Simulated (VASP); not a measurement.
# HfS2: lattice, stiffness and zone-centre modes

What lattice, stiffness and vibrations does HfS2 have at one level of theory? The starting structure is a computed structure from the Materials Project. All runs use PBEsol.

Program: VASP 6.6.1. Level of theory: Kohn-Sham DFT with plane waves and PAW; PBEsol. Results are calculated unless marked as measured.

## Step 1: The starting structure

It takes space group P-3m1 (No. 164, trigonal). The conventional cell has a = 3.640 Å, b = 3.640 Å, c = 6.056 Å, α = 90.00°, β = 90.00°, γ = 120.00°. Nearest to Hf lie 6 S at 2.54 Å. S has 3 Hf at 2.54 Å nearest. Farther neighbours and most contacts between anions are not listed.

Coordinates:

```cif
data_structure
_symmetry_space_group_name_H-M 'P 1'
_symmetry_Int_Tables_number 1
_cell_length_a 3.6397
_cell_length_b 3.6397
_cell_length_c 6.0556
_cell_angle_alpha 90.000
_cell_angle_beta 90.000
_cell_angle_gamma 120.000
_cell_volume 69.47
loop_
_atom_site_label
_atom_site_type_symbol
_atom_site_fract_x
_atom_site_fract_y
_atom_site_fract_z
_atom_site_occupancy
Hf1 Hf 0.00000 0.00000 0.00000 1
S2 S 0.33333 0.66667 0.23605 1
S3 S 0.66667 0.33333 0.76395 1
```

## Step 2: Relaxation

This run starts from the cell of an earlier relaxation, which isn't shown; the restart sets up the plane waves anew.

Input file INCAR:

```
SYSTEM = HfS2
PREC = Accurate
ENCUT = 500
EDIFF = 1E-07
NELM = 100
ISMEAR = 0
SIGMA = 0.03
LREAL = .FALSE.
ALGO = Normal
GGA = PS
NBANDS = 17
LASPH = .TRUE.
LORBIT = 11
LWAVE = .FALSE.
LCHARG = .FALSE.
KPAR = 4
IBRION = 2
NSW = 50
ISIF = 3
EDIFFG = -0.002
```

Input file POSCAR:

```
HfS2
1.0
    3.5873822055      0.0000000000      0.0000000000
   -1.7936911028      3.1067641230      0.0000000000
    0.0000000000      0.0000000000      5.9338398196
Hf S
1 2
Direct
    0.0000000000      0.0000000000      0.0000000000
    0.3333333333      0.6666666667      0.2438874087
    0.6666666667      0.3333333333      0.7561125913
```

Input file KPOINTS:

```
Automatic mesh
0
Gamma
9 9 4
0 0 0
```

The projector-augmented-wave data sets are Hf_pv and S (PBE family, release 64).

On the command line:

```
$ mpirun -np 4 vasp_std
```

What it wrote:

```text
[banner, memory and clock lines left out]
running    4 mpi-ranks, on    1 nodes
 distrk:  each k-point on    1 cores,    4 groups
 distr:  one band on    1 cores,    1 groups

 POSCAR found type information on POSCAR HfS
 POSCAR found :  2 types and       3 ions
|                                                                             |
|               ----> ADVICE to this user running VASP <----                  |
|                                                                             |
|     You enforced a specific xc type in the INCAR file but a different       |
|     [... a line on the potential file left out ...]
|     I HOPE YOU KNOW WHAT YOU ARE DOING!                                     |
|                                                                             |

 LDA part: xc-table for (Slater+PW92), standard interpolation
 POSCAR, INCAR and KPOINTS ok, starting setup
 FFT: planning ... GRIDC
 FFT: planning ... GRID_SOFT
 FFT: planning ... GRID
 WAVECAR not read
 entering main loop
       N       E                     dE             d eps       ncg     rms          rms(c)
DAV:   1     0.890015303732E+02    0.89002E+02   -0.10791E+04  1462   0.112E+03
DAV:   2    -0.204644747944E+02   -0.10947E+03   -0.10658E+03  1918   0.238E+02
DAV:   3    -0.256174984607E+02   -0.51530E+01   -0.51372E+01  1954   0.454E+01
DAV:   4    -0.256813105510E+02   -0.63812E-01   -0.63761E-01  2031   0.573E+00
DAV:   5    -0.256825716059E+02   -0.12611E-02   -0.12608E-02  2056   0.759E-01    0.526E+01
DAV:   6    -0.241850005297E+02    0.14976E+01   -0.40584E+00  1714   0.984E+00    0.380E+01
DAV:   7    -0.241305733631E+02    0.54427E-01   -0.16651E+00  1950   0.744E+00    0.322E+00
DAV:   8    -0.240680416057E+02    0.62532E-01   -0.27379E-01  1741   0.305E+00    0.196E+00
DAV:   9    -0.240651210710E+02    0.29205E-02   -0.30327E-02  1860   0.103E+00    0.685E-01
DAV:  10    -0.240652208844E+02   -0.99813E-04   -0.27549E-03  1830   0.287E-01    0.317E-01
DAV:  11    -0.240652699736E+02   -0.49089E-04   -0.21908E-04  1973   0.933E-02    0.270E-01
DAV:  12    -0.240652482115E+02    0.21762E-04   -0.77308E-05  1729   0.480E-02    0.246E-02
DAV:  13    -0.240652501370E+02   -0.19255E-05   -0.60949E-06  1994   0.153E-02    0.579E-03
DAV:  14    -0.240652502820E+02   -0.14492E-06   -0.32183E-07  1893   0.339E-03    0.456E-03
DAV:  15    -0.240652502998E+02   -0.17834E-07   -0.90858E-08  1399   0.181E-03
   1 F= -.24065250E+02 E0= -.24065250E+02  d E =-.240653E+02
 curvature:   0.00 expect dE= 0.000E+00 dE for cont linesearch  0.000E+00
 trial: gam= 0.00000 g(F)=  0.250E-06 g(S)=  0.245E-06 ort = 0.000E+00 (trialstep = 0.100E+01)
 search vector abs. value=  0.494E-06
 reached required accuracy - stopping structural energy minimisation
```

It took 19 s on 4 MPI ranks of AMD EPYC 7R43, shared host; peak memory 0.68 GiB.

The logs omit lines about the potential files and the build; timing stands in the text.

Parts of OUTCAR (step 2):

```text
ion  position               nearest neighbor table
   1  0.000  0.000  0.000-   2 2.53   3 2.53   2 2.53   3 2.53   3 2.53   2 2.53
   2  0.333  0.667  0.244-   1 2.53   1 2.53   1 2.53
   3  0.667  0.333  0.756-   1 2.53   1 2.53   1 2.53

  LATTYP: Found a hexagonal cell.
 ALAT       =     3.5873822055
 C/A-ratio  =     1.6540863169

 Subroutine GETGRP returns: Found 12 space group operations
 (whereof 12 operations were pure point group operations)

The static configuration has the point symmetry D_3d.

 Found     43 irreducible k-points:

   k-points           NKPTS =     43   k-points in BZ     NKDIM =     43   number of bands    NBANDS=     17

   dimension x,y,z NGX =    28 NGY =   28 NGZ =   48
   dimension x,y,z NGXF=    56 NGYF=   56 NGZF=   96

   ENCUT  =  500.0 eV  36.75 Ry    6.06 a.u.   6.54  6.54 10.82*2*pi/ulx,y,z

   NELECT =      22.0000    total number of electrons

 k-points in reciprocal lattice and weights: Automatic mesh
   0.00000000  0.00000000  0.00000000       0.003
   0.11111111 -0.00000000  0.00000000       0.019
   0.22222222  0.00000000  0.00000000       0.019
   0.33333333 -0.00000000  0.00000000       0.019
   0.44444444  0.00000000  0.00000000       0.019
   0.11111111  0.11111111  0.00000000       0.019
   0.22222222  0.11111111  0.00000000       0.037
   0.33333333  0.11111111  0.00000000       0.037
   0.44444444  0.11111111  0.00000000       0.019
[...]
0.33333333  0.22222222  0.50000000       0.037
   0.33333333  0.33333333  0.50000000       0.006

 average (electrostatic) potential at core
       1 -38.7426       2 -87.2248       3 -87.2248

 E-fermi :   3.4898

 k-point     1 :       0.0000    0.0000    0.0000
  band No.  band energies     occupation
    ...
      7       0.5149      2.00000
      8       0.5149      2.00000
      9       3.2356      2.00000
     10       3.2750      2.00000
     11       3.2750      2.00000
     12       5.2412      0.00000
     13       5.2412      0.00000
     14       5.7925      0.00000
     15       8.7756      0.00000
     16       8.7758      0.00000
    ...

 k-point     2 :       0.1111   -0.0000    0.0000
  band No.  band energies     occupation
    ...
      7       0.3193      2.00000
      8       0.5926      2.00000
      9       2.3658      2.00000
     10       2.9140      2.00000
     11       3.2745      2.00000
     12       5.2332      0.00000
     13       5.6722      0.00000
     14       6.0301      0.00000
     15       8.3305      0.00000
     16       8.7567      0.00000
    ...

 k-point     3 :       0.2222    0.0000    0.0000
  band No.  band energies     occupation
    ...
      7       0.0195      2.00000
      8       0.7550      2.00000
      9       0.8682      2.00000
     10       2.3734      2.00000
     11       2.9634      2.00000
     12       4.9127      0.00000
     13       6.3721      0.00000
     14       6.5630      0.00000
     15       8.6356      0.00000
     16       8.9316      0.00000
    ...

  Total       -0.0024154     -0.0024154      0.0018843      0.0000000      0.0000000      0.0000000
  in kB       -0.0585153     -0.0585153      0.0456500      0.0000000      0.0000000      0.0000000
  external PRESSURE =      -0.0237935 kB  Pullay stress =       0.0000000 kB

  energy-cutoff  :      500.00
  volume of cell :       66.13
      direct lattice vectors                 reciprocal lattice vectors
     3.587382205  0.000000000  0.000000000     0.278754797  0.160939157  0.000000000
    -1.793691103  3.106764123  0.000000000     0.000000000  0.321878315  0.000000000
     0.000000000  0.000000000  5.933839820     0.000000000  0.000000000  0.168524940

 POSITION                                       TOTAL-FORCE (eV/Angst)
 -----------------------------------------------------------------------------------
      0.00000      0.00000      0.00000         0.000000      0.000000      0.000000
     -0.00000      2.07118      1.44719         0.000000     -0.000000      0.001608
      1.79369      1.03559      4.48665        -0.000000      0.000000     -0.001608
 -----------------------------------------------------------------------------------
    total drift:                               -0.000000     -0.000000     -0.000000

  FREE ENERGIE OF THE ION-ELECTRON SYSTEM (eV)
  ---------------------------------------------------
  free  energy   TOTEN  =       -24.0652502998 eV

  energy  without entropy=      -24.0652502998  energy(sigma->0) =      -24.06525030

 reached required accuracy - stopping structural energy minimisation

 total charge
# of ion       s       p       d       tot
------------------------------------------
    1        0.316   6.555   1.488   8.359
    2        1.337   2.411   0.000   3.748
    3        1.337   2.411   0.000   3.748
--------------------------------------------------
tot          2.990  11.376   1.488  15.854

[... 3 further parts left out ...]
```

The PAW data sets were made with PBE, which is usual practice but a small mismatch for other functionals. The run keeps the 12 symmetry operations of its start, so it cannot find a distortion of lower symmetry.

The relaxed cell holds 22.045 Å³ an atom, with a = 3.587 Å (-1.4 % against the database cell) and c = 5.934 Å (-2.0 % against the database cell). Pressures at 0.985 and 1.015 times this volume, from two more relaxations that aren't shown, give a bulk modulus of 17.3 GPa.

## Step 3: Elastic constants

Input file INCAR:

```
SYSTEM = HfS2
PREC = Accurate
ENCUT = 700
EDIFF = 1E-08
NELM = 100
ISMEAR = 0
SIGMA = 0.03
LREAL = .FALSE.
ALGO = Normal
GGA = PS
NBANDS = 17
LASPH = .TRUE.
LORBIT = 11
LWAVE = .FALSE.
LCHARG = .FALSE.
KPAR = 4
IBRION = 6
NFREE = 2
POTIM = 0.015
ISIF = 3
NSW = 1
KBLOWUP = .FALSE.
```

POSCAR is that of step 2.

KPOINTS is that of step 2.

On the command line:

```
$ mpirun -np 4 vasp_std
```

What it wrote:

```text
[banner, memory and clock lines left out]
running    4 mpi-ranks, on    1 nodes
[...]
[... a notice as in an earlier step ...]

 LDA part: xc-table for (Slater+PW92), standard interpolation
 POSCAR, INCAR and KPOINTS ok, starting setup
[...]
WARNING: random wavefunctions but no delay for mixing, default for NELMDL
 entering main loop
       N       E                     dE             d eps       ncg     rms          rms(c)
DAV:   1     0.107218869348E+03    0.10722E+03   -0.12903E+04  1462   0.146E+03
DAV:   2    -0.192212237871E+02   -0.12644E+03   -0.12308E+03  1906   0.273E+02
DAV:   3    -0.256037371917E+02   -0.63825E+01   -0.63599E+01  2023   0.513E+01
DAV:   4    -0.256824547766E+02   -0.78718E-01   -0.78665E-01  1947   0.646E+00
[...]
DAV:  15    -0.240664320080E+02   -0.22245E-07   -0.98454E-08  1958   0.188E-03    0.158E-03
DAV:  16    -0.240664320296E+02   -0.21654E-07   -0.14791E-08  1440   0.712E-04    0.920E-04
DAV:  17    -0.240664320250E+02    0.46057E-08   -0.73953E-10   959   0.189E-04
[...]
2 F= -.24058015E+02 E0= -.24058015E+02  d E =-.285244E-19
   3 F= -.24057027E+02 E0= -.24057027E+02  d E =-.480183E-18
   4 F= -.24057985E+02 E0= -.24057985E+02  d E =-.162412E-19
   5 F= -.24057053E+02 E0= -.24057053E+02  d E =-.297278E-18
   6 F= -.24060531E+02 E0= -.24060531E+02  d E =-.426797E-25
   7 F= -.24059860E+02 E0= -.24059860E+02  d E =-.106627E-15
   8 F= -.24063325E+02 E0= -.24063325E+02  d E =-.188479E-18
   9 F= -.24063325E+02 E0= -.24063325E+02  d E =-.187405E-18
  10 F= -.24062613E+02 E0= -.24062613E+02  d E =-.444374E-23
  11 F= -.24062534E+02 E0= -.24062534E+02  d E =-.767848E-24
  12 F= -.24062574E+02 E0= -.24062574E+02  d E =-.208699E-23
  13 F= -.24062574E+02 E0= -.24062574E+02  d E =-.208479E-23
  14 F= -.24065982E+02 E0= -.24065982E+02  d E =-.101540E-25
  15 F= -.24065982E+02 E0= -.24065982E+02  d E =-.101494E-25
  16 F= -.24064591E+02 E0= -.24064591E+02  d E =-.243792E-25
  17 F= -.24064591E+02 E0= -.24064591E+02  d E =-.243431E-25
  18 F= -.24065875E+02 E0= -.24065875E+02  d E =-.315497E-25
  19 F= -.24065875E+02 E0= -.24065875E+02  d E =-.314820E-25
  20 F= -.24065272E+02 E0= -.24065272E+02  d E =-.430345E-25
  21 F= -.24065267E+02 E0= -.24065267E+02  d E =-.504187E-25
 Finite differences progress:
  Degree of freedom:  10/ 10
  Displacement:        2/  2
  Total:              20/ 20
```

Wall time 20 min (4 MPI ranks); peak memory 2.1 GiB.

From OUTCAR (step 3):

```text
  Total        0.1708989      0.1708989      0.2757760     -0.0000000      0.0000000     -0.0000000
  in kB        4.1402652      4.1402652      6.6810593     -0.0000000      0.0000000     -0.0000000
  external PRESSURE =       4.9871965 kB  Pullay stress =       0.0000000 kB

 POSITION                                       TOTAL-FORCE (eV/Angst)
 -----------------------------------------------------------------------------------
      0.00000      0.00000      0.00000        -0.000000      0.000000     -0.123224
     -0.00000      2.07118      1.43219         0.000000     -0.000000      0.156083
      1.79369      1.03559      4.48665         0.000000     -0.000000     -0.032859
 -----------------------------------------------------------------------------------
    total drift:                                0.000000     -0.000000      0.000105

  FREE ENERGIE OF THE ION-ELECTRON SYSTEM (eV)
  ---------------------------------------------------
  free  energy   TOTEN  =       -24.0652667304 eV

  energy  without entropy=      -24.0652667304  energy(sigma->0) =      -24.06526673

[... 1 part as in an earlier step ...]

[... 2 further parts left out ...]
[key lines of the parts left out:]
E-fermi :   3.4814
```

The last energy, forces and stress in OUTCAR belong to the last displaced cell, not to that of POSCAR.

The elastic tensor has C11 = 141.7, C12 = 25.9, C44 = 6.2 GPa, among others; its Hill averages are a bulk modulus of 28.1 and a shear modulus of 21.9 GPa.

## Step 4: Modes of the relaxed cell

Input file INCAR:

```
SYSTEM = HfS2
PREC = Accurate
ENCUT = 500
EDIFF = 1E-08
NELM = 100
ISMEAR = 0
SIGMA = 0.03
LREAL = .FALSE.
ALGO = Normal
GGA = PS
NBANDS = 17
LASPH = .TRUE.
LORBIT = 11
LWAVE = .FALSE.
LCHARG = .FALSE.
KPAR = 4
IBRION = 8
LEPSILON = .TRUE.
LPEAD = .TRUE.
ISIF = 2
```

POSCAR is that of step 3.

Input file KPOINTS:

```
Automatic mesh
0
Gamma
14 14 8
0 0 0
```

On the command line:

```
$ mpirun -np 4 vasp_std
```

What it wrote:

```text
[banner, memory and clock lines left out]
running    4 mpi-ranks, on    1 nodes
[...]
[... a notice as in an earlier step ...]

 LDA part: xc-table for (Slater+PW92), standard interpolation
 POSCAR, INCAR and KPOINTS ok, starting setup
[...]
entering main loop
       N       E                     dE             d eps       ncg     rms          rms(c)
DAV:   1     0.899803112559E+02    0.89980E+02   -0.10777E+04  5712   0.112E+03
DAV:   2    -0.203904390597E+02   -0.11037E+03   -0.10742E+03  7466   0.238E+02
DAV:   3    -0.256191982680E+02   -0.52288E+01   -0.52128E+01  7720   0.459E+01
DAV:   4    -0.256814783762E+02   -0.62280E-01   -0.62247E-01  7942   0.579E+00
[...]
DAV:  15    -0.240663954637E+02   -0.21275E-07   -0.97413E-08  7686   0.184E-03    0.152E-03
DAV:  16    -0.240663954820E+02   -0.18288E-07   -0.14573E-08  5681   0.701E-04    0.101E-03
DAV:  17    -0.240663954778E+02    0.42512E-08   -0.77000E-10  3705   0.192E-04
   1 F= -.24066395E+02 E0= -.24066395E+02  d E =-.461720E-27
[...]
RMM:  14    -0.104574184473E+00    0.93668E-08    0.41275E-08 57180   0.177E-04    0.898E-07
 first order change of Fermi-energy  -0.66796E-02
 force on displaced ion       2 direction 1 :  -4.968   0.000   0.000
 Born effective charge ion    2 direction 1 :  -3.396   0.000  -0.000
 Linear response progress:
  Degree of freedom:   4/  4
       N       E                     dE             d eps       ncg     rms          rms(c)
RMM:   1    -0.125724064688E+00   -0.12572E+00    0.27224E-02 13942   0.191E+00
RMM:   2    -0.124975845754E+00    0.74822E-03   -0.26575E-03  9402   0.323E-01    0.606E-01
RMM:   3    -0.125130564059E+00   -0.15472E-03   -0.48074E-04  9736   0.100E-01    0.325E-01
RMM:   4    -0.125395736120E+00   -0.26517E-03   -0.12954E-04 10172   0.485E-02    0.726E-02
[...]
RMM:  14    -0.125377547563E+00   -0.11443E-07    0.73442E-08 11723   0.193E-04    0.174E-06
RMM:  15    -0.125377543585E+00    0.39777E-08    0.10547E-07 10970   0.192E-04    0.359E-07
RMM:  16    -0.125377543139E+00    0.44623E-09    0.89103E-08 10084   0.192E-04    0.221E-07
 first order change of Fermi-energy  -0.24245E+01
 force on displaced ion       2 direction 3 :  -0.000  -0.000 -10.331
 Born effective charge ion    2 direction 3 :   0.000  -0.000  -0.932
 Born effective charges drift removed
 Linear response finished
```

Wall time 30 min (4 MPI ranks); peak memory 7.3 GiB.

From OUTCAR (step 4):

```text
  Total       -0.0123794     -0.0123794      0.0056629      0.0000000      0.0000000      0.0000000
  in kB       -0.2999080     -0.2999080      0.1371914      0.0000000      0.0000000      0.0000000
  external PRESSURE =      -0.1542082 kB  Pullay stress =       0.0000000 kB

 POSITION                                       TOTAL-FORCE (eV/Angst)
 -----------------------------------------------------------------------------------
      0.00000      0.00000      0.00000         0.000000      0.000000      0.000000
     -0.00000      2.07118      1.44719        -0.000000     -0.000000      0.003473
      1.79369      1.03559      4.48665         0.000000      0.000000     -0.003473
 -----------------------------------------------------------------------------------
    total drift:                               -0.000000     -0.000000     -0.000000

 MACROSCOPIC STATIC DIELECTRIC TENSOR (including local field effects in DFT)
 ------------------------------------------------------
          10.760105    -0.000000     0.000000
          -0.000000    10.760105     0.000000
           0.000000     0.000000     5.340696
 ------------------------------------------------------

 MACROSCOPIC STATIC DIELECTRIC TENSOR IONIC CONTRIBUTION
 ------------------------------------------------------
          31.047859    -0.000000     0.000000
          -0.000000    31.047859    -0.000000
           0.000000    -0.000000     0.579666
 ------------------------------------------------------

[... 1 part as in an earlier step ...]

[... 1 further part left out ...]
```

The zone-centre modes at 22.045 Å³ an atom are A1g 325.4, A2u 307.0, Eg 259.0, Eu 153.0 cm⁻¹.

(Continued in part 2 of 2.)

[Lines on the potential files, build, host, timing and source positions are cut from VASP's logs without a mark.]

[Logs are printed without paths, hosts, clocks, repeated set-up lines and the standing remarks that a program may print on its own settings, such as how far it seeks lower states.]

[Hosts, paths, dates, database ids (printed as entryN), source tags and the programs' standing remarks are cut or masked in the printed files.]
